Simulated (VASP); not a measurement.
# CaMg (P-6m2) in VASP: further runs, part 2 of 2

VASP 6.6.1. Earlier steps stand in the parts before.

## 5. Single point, r2SCAN

This run uses another cell than the first one, of 32.76 Å³/atom.

POSCAR reads:

```
CaMg
1.0
    3.6681190000      0.0000000000      0.0000000000
   -1.8340590000      3.1766840000      0.0000000000
    0.0000000000      0.0000000000      5.6222980000
Ca Mg
1 1
Direct
    0.0000000000      0.0000000000      0.5000000000
    0.6666666667      0.3333333333      0.0000000000
```

INCAR.step1 reads:

```
  ALGO = Normal
  EDIFF = 1E-4
  ENCUT = 520
  GGA = PE
  ISMEAR = 0
  LASPH = T
  LCHARG = F
  LREAL = F
  LWAVE = T
  NBANDS = 13
  NELM = 100
  PREC = Accurate
  SIGMA = 0.05
```

INCAR.step2 reads:

```
  ALGO = Normal
  EDIFF = 1E-6
  ENCUT = 520
  ISIF = 2
  ISMEAR = 0
  ISTART = 1
  LASPH = T
  LCHARG = T
  LELF = T
  LMIXTAU = T
  LREAL = F
  LVHAR = T
  LWAVE = F
  METAGGA = R2SCAN
  NBANDS = 13
  NELM = 100
  PREC = Accurate
  SIGMA = 0.05
```

KPOINTS reads:

```
k-points
0
Gamma
  7 7 4
```

Started as:

```sh
$ cat potpaw_PBE.64/Ca_sv/POTCAR potpaw_PBE.64/Mg/POTCAR > POTCAR
$ cp INCAR.step1 INCAR
$ mpirun -np 1 vasp_std > vasp.out
$ cp INCAR.step2 INCAR
$ mpirun -np 1 vasp_std > vasp.out
```

Wall time 87 s (1 thread of AMD EPYC 7R43 (Zen 3), shared host); peak memory 0.16 GiB.

Results (log left out):

```
Free energy            : -10.9923 eV
Pressure               : 0.2 GPa
Band gap on the k mesh : zero (bands 6 and 7 overlap by 0.82 eV)
```

Stress tensor (GPa, compression positive):
```
0.12 0.00 0.00
0.00 0.12 0.00
0.00 0.00 0.28
```

Levels at points of the mesh, in eV from the Fermi level:
```
           k point  band 2  band 3  band 4  band 5  band 6  band 7  band 8  band 9  band 10  band 11
(0.00, 0.00, 0.00)  -23.59  -23.50  -23.50   -5.51   -0.71   -0.48    2.97    2.97     4.31     4.31
(0.00, 0.00, 0.50)  -23.59  -23.50  -23.50   -4.58   -3.59    1.85    3.01    3.01     4.18     4.18
```

Caveat: the PAW data sets were made with another functional, which shifts forces and pressure a little.

## 6. Single point, r2SCAN

This run uses another cell than the first one, of 33.63 Å³/atom.

POSCAR reads:

```
CaMg
1.0
    3.7004388944      0.0000000000      0.0000000000
   -1.8502189428      3.2046738475      0.0000000000
    0.0000000000      0.0000000000      5.6718362177
Ca Mg
1 1
Direct
    0.0000000000      0.0000000000      0.5000000000
    0.6666666667      0.3333333333      0.0000000000
```

INCAR.step1 reads:

```
SYSTEM = CaMg
ALGO     = Normal         ! electronic algorithm
EDIFF    = 1E-4           ! SCF threshold, eV
ENCUT    = 520            ! plane-wave cutoff, eV
GGA      = PE             ! functional
ISMEAR   = 0              ! smearing method
LASPH    = .TRUE.         ! aspherical terms in the spheres
LCHARG   = .FALSE.        ! write CHGCAR
LREAL    = .FALSE.        ! projectors in reciprocal space
LWAVE    = .TRUE.         ! write WAVECAR
NBANDS   = 13             ! bands
NELM     = 60             ! most SCF steps
PREC     = Accurate       ! precision mode
SIGMA    = 0.05           ! smearing width, eV
```

INCAR.step2 reads:

```
SYSTEM = CaMg
ALGO     = Normal         ! electronic algorithm
EDIFF    = 1E-7           ! SCF threshold, eV
ENCUT    = 520            ! plane-wave cutoff, eV
ISIF     = 2              ! what is computed and relaxed
ISMEAR   = 0              ! smearing method
ISTART   = 1            
LASPH    = .TRUE.         ! aspherical terms in the spheres
LCHARG   = .TRUE.         ! write CHGCAR
LELF     = .TRUE.         ! ELF
LMIXTAU  = .TRUE.       
LREAL    = .FALSE.        ! projectors in reciprocal space
LVHAR    = .TRUE.       
LWAVE    = .FALSE.        ! write WAVECAR
METAGGA  = R2SCAN         ! meta-GGA
NBANDS   = 13             ! bands
NELM     = 60             ! most SCF steps
PREC     = Accurate       ! precision mode
SIGMA    = 0.05           ! smearing width, eV
```

KPOINTS reads:

```
k-points
0
G
  7 7 4
  0 0 0
```

Potentials or basis: VASP PAW PBE potentials, release 64 (Ca_sv, Mg).

Started as:

```sh
$ cat potpaw_PBE.64/Ca_sv/POTCAR potpaw_PBE.64/Mg/POTCAR > POTCAR
$ cp INCAR.step1 INCAR
$ mpirun -np 1 vasp_std > vasp.out
$ cp INCAR.step2 INCAR
$ mpirun -np 1 vasp_std > vasp.out
```

OUTCAR:

```text
SYSTEM = CaMg
   EDIFF = 1E-7
   ENCUT = 520
   ISIF = 2
   ISMEAR = 0
   ISTART = 1
   LASPH = .TRUE.
   LREAL = .FALSE.
   METAGGA = R2SCAN
   NELM = 60
   PREC = Accurate

 ion  position               nearest neighbor table
   1  0.000  0.000  0.500-
   2  0.667  0.333  0.000-

  LATTYP: Found a hexagonal cell.
 ALAT       =     3.7004388944
 C/A-ratio  =     1.5327468929

  Lattice vectors:

 A1 = (   3.7004388944,   0.0000000000,   0.0000000000)
 A2 = (  -1.8502189428,   3.2046738475,   0.0000000000)
 A3 = (   0.0000000000,   0.0000000000,   5.6718362177)

Analysis of symmetry for initial positions (statically):
=====================================================================
 Subroutine PRICEL returns:
 Original cell was already a primitive cell.

 Routine SETGRP: Setting up the symmetry group for a
 hexagonal supercell.

 Subroutine GETGRP returns: Found 12 space group operations
 (whereof 12 operations were pure point group operations)
 out of a pool of 24 trial point group operations.

The static configuration has the point symmetry D_3h.

[... 170 lines left out ...]
      2     -21.6376      2.00000
      3     -21.5539      2.00000
      4     -21.5538      2.00000
      5      -3.4274      2.00000
      6       1.3098      2.00000
      7       1.5310      2.00000
      8       4.9521      0.00000
      9       4.9521      0.00000
     10       6.2546      0.00000
     11       6.2546      0.00000
     12       7.0226      0.00000
     13      11.5333      0.00000
[... 354 lines left out ...]
  band No.  band energies     occupation
      1     -41.5020      2.00000
      2     -21.7103      2.00000
      3     -21.6596      2.00000
      4     -21.6060      2.00000
      5       0.7976      2.00000
      6       1.8588      1.99999
      7       2.5057      0.00000
      8       2.7891      0.00000
      9       2.9476      0.00000
     10       4.7144      0.00000
     11       6.6676      0.00000
     12       7.1953      0.00000
     13       7.2398      0.00000

------------------------ aborting loop because EDIFF is reached ----------------------------------------

  FORCE on cell =-STRESS in cart. coord.  units (eV):
  Direction    XX          YY          ZZ          XY          YZ          ZX
  --------------------------------------------------------------------------------------
  -------------------------------------------------------------------------------------
  Total       -0.1622486     -0.1622486     -0.1871769     -0.0000000     -0.0000000      0.0000000
  in kB       -3.8648338     -3.8648332     -4.4586362     -0.0000006     -0.0000000      0.0000000
  external PRESSURE =      -4.0627677 kB  Pullay stress =       0.0000000 kB

 VOLUME and BASIS-vectors are now :
 -----------------------------------------------------------------------------
  energy-cutoff  :      520.00
  volume of cell :       67.26
      direct lattice vectors                 reciprocal lattice vectors
     3.700438894  0.000000000  0.000000000     0.270238215  0.156022075  0.000000000
    -1.850218943  3.204673848  0.000000000     0.000000000  0.312044235  0.000000000
     0.000000000  0.000000000  5.671836218     0.000000000  0.000000000  0.176309745

 POSITION                                       TOTAL-FORCE (eV/Angst)
 -----------------------------------------------------------------------------------
      0.00000      0.00000      2.83592         0.000000     -0.000000      0.000000
      1.85022      1.06822      0.00000        -0.000000      0.000000      0.000000
 -----------------------------------------------------------------------------------
    total drift:                               -0.000001     -0.000000      0.000000

  FREE ENERGIE OF THE ION-ELECTRON SYSTEM (eV)
  ---------------------------------------------------
  free  energy   TOTEN  =       -10.9913668735 eV

  energy  without entropy=      -10.9864969486  energy(sigma->0) =      -10.98893191
```

Run time: 99 s. Hardware: 1 thread of AMD EPYC 7R43 (Zen 3), shared host; peak memory 0.15 GiB.

What came out:

```yaml
Free_energy: -10.9914 eV
Pressure: -0.4 GPa
Band_gap_on_the_k_mesh: zero (bands 6 and 7 overlap by 0.84 eV)
```

Levels at points of the mesh, in eV from the Fermi level:
```
           k point  band 3  band 4  band 5  band 6  band 7  band 8  band 9  band 10
(0.00, 0.00, 0.00)  -23.57  -23.57   -5.44   -0.70   -0.48    2.94    2.94     4.24
(0.00, 0.00, 0.50)  -23.57  -23.57   -4.52   -3.55    1.84    2.97    2.97     4.11
```

Caveat: the PAW data sets were made with another functional, which shifts forces and pressure a little.

## 7. Overview

| cell | gap on the mesh (eV) | pressure (GPa) |
| --- | --- | --- |
| a = 3.568, b = 3.568, c = 5.468 Å, angles 90.0, 90.0, 120.0°, 2 atoms | none | 2.5 |
| a = 3.602, b = 3.602, c = 5.521 Å, angles 90.0, 90.0, 120.0°, 2 atoms | none | 1.6 |
| a = 3.635, b = 3.635, c = 5.572 Å, angles 90.0, 90.0, 120.0°, 2 atoms | none | 0.8 |
| a = 3.668, b = 3.668, c = 5.622 Å, angles 90.0, 90.0, 120.0°, 2 atoms | none | 0.2 |
| a = 3.700, b = 3.700, c = 5.672 Å, angles 90.0, 90.0, 120.0°, 2 atoms | none | -0.4 |

Alike in all rows: task single point; level r2SCAN; potentials or basis VASP PAW PBE potentials, release 64 (Ca_sv, Mg); no spin polarisation; k mesh 7 × 7 × 4; cutoff (eV) 520; smearing gaussian 0.05 eV.

Caveats: the PAW data sets were made with another functional, which shifts forces and pressure a little.

Absolute energies hang on the potentials; compare differences alone.
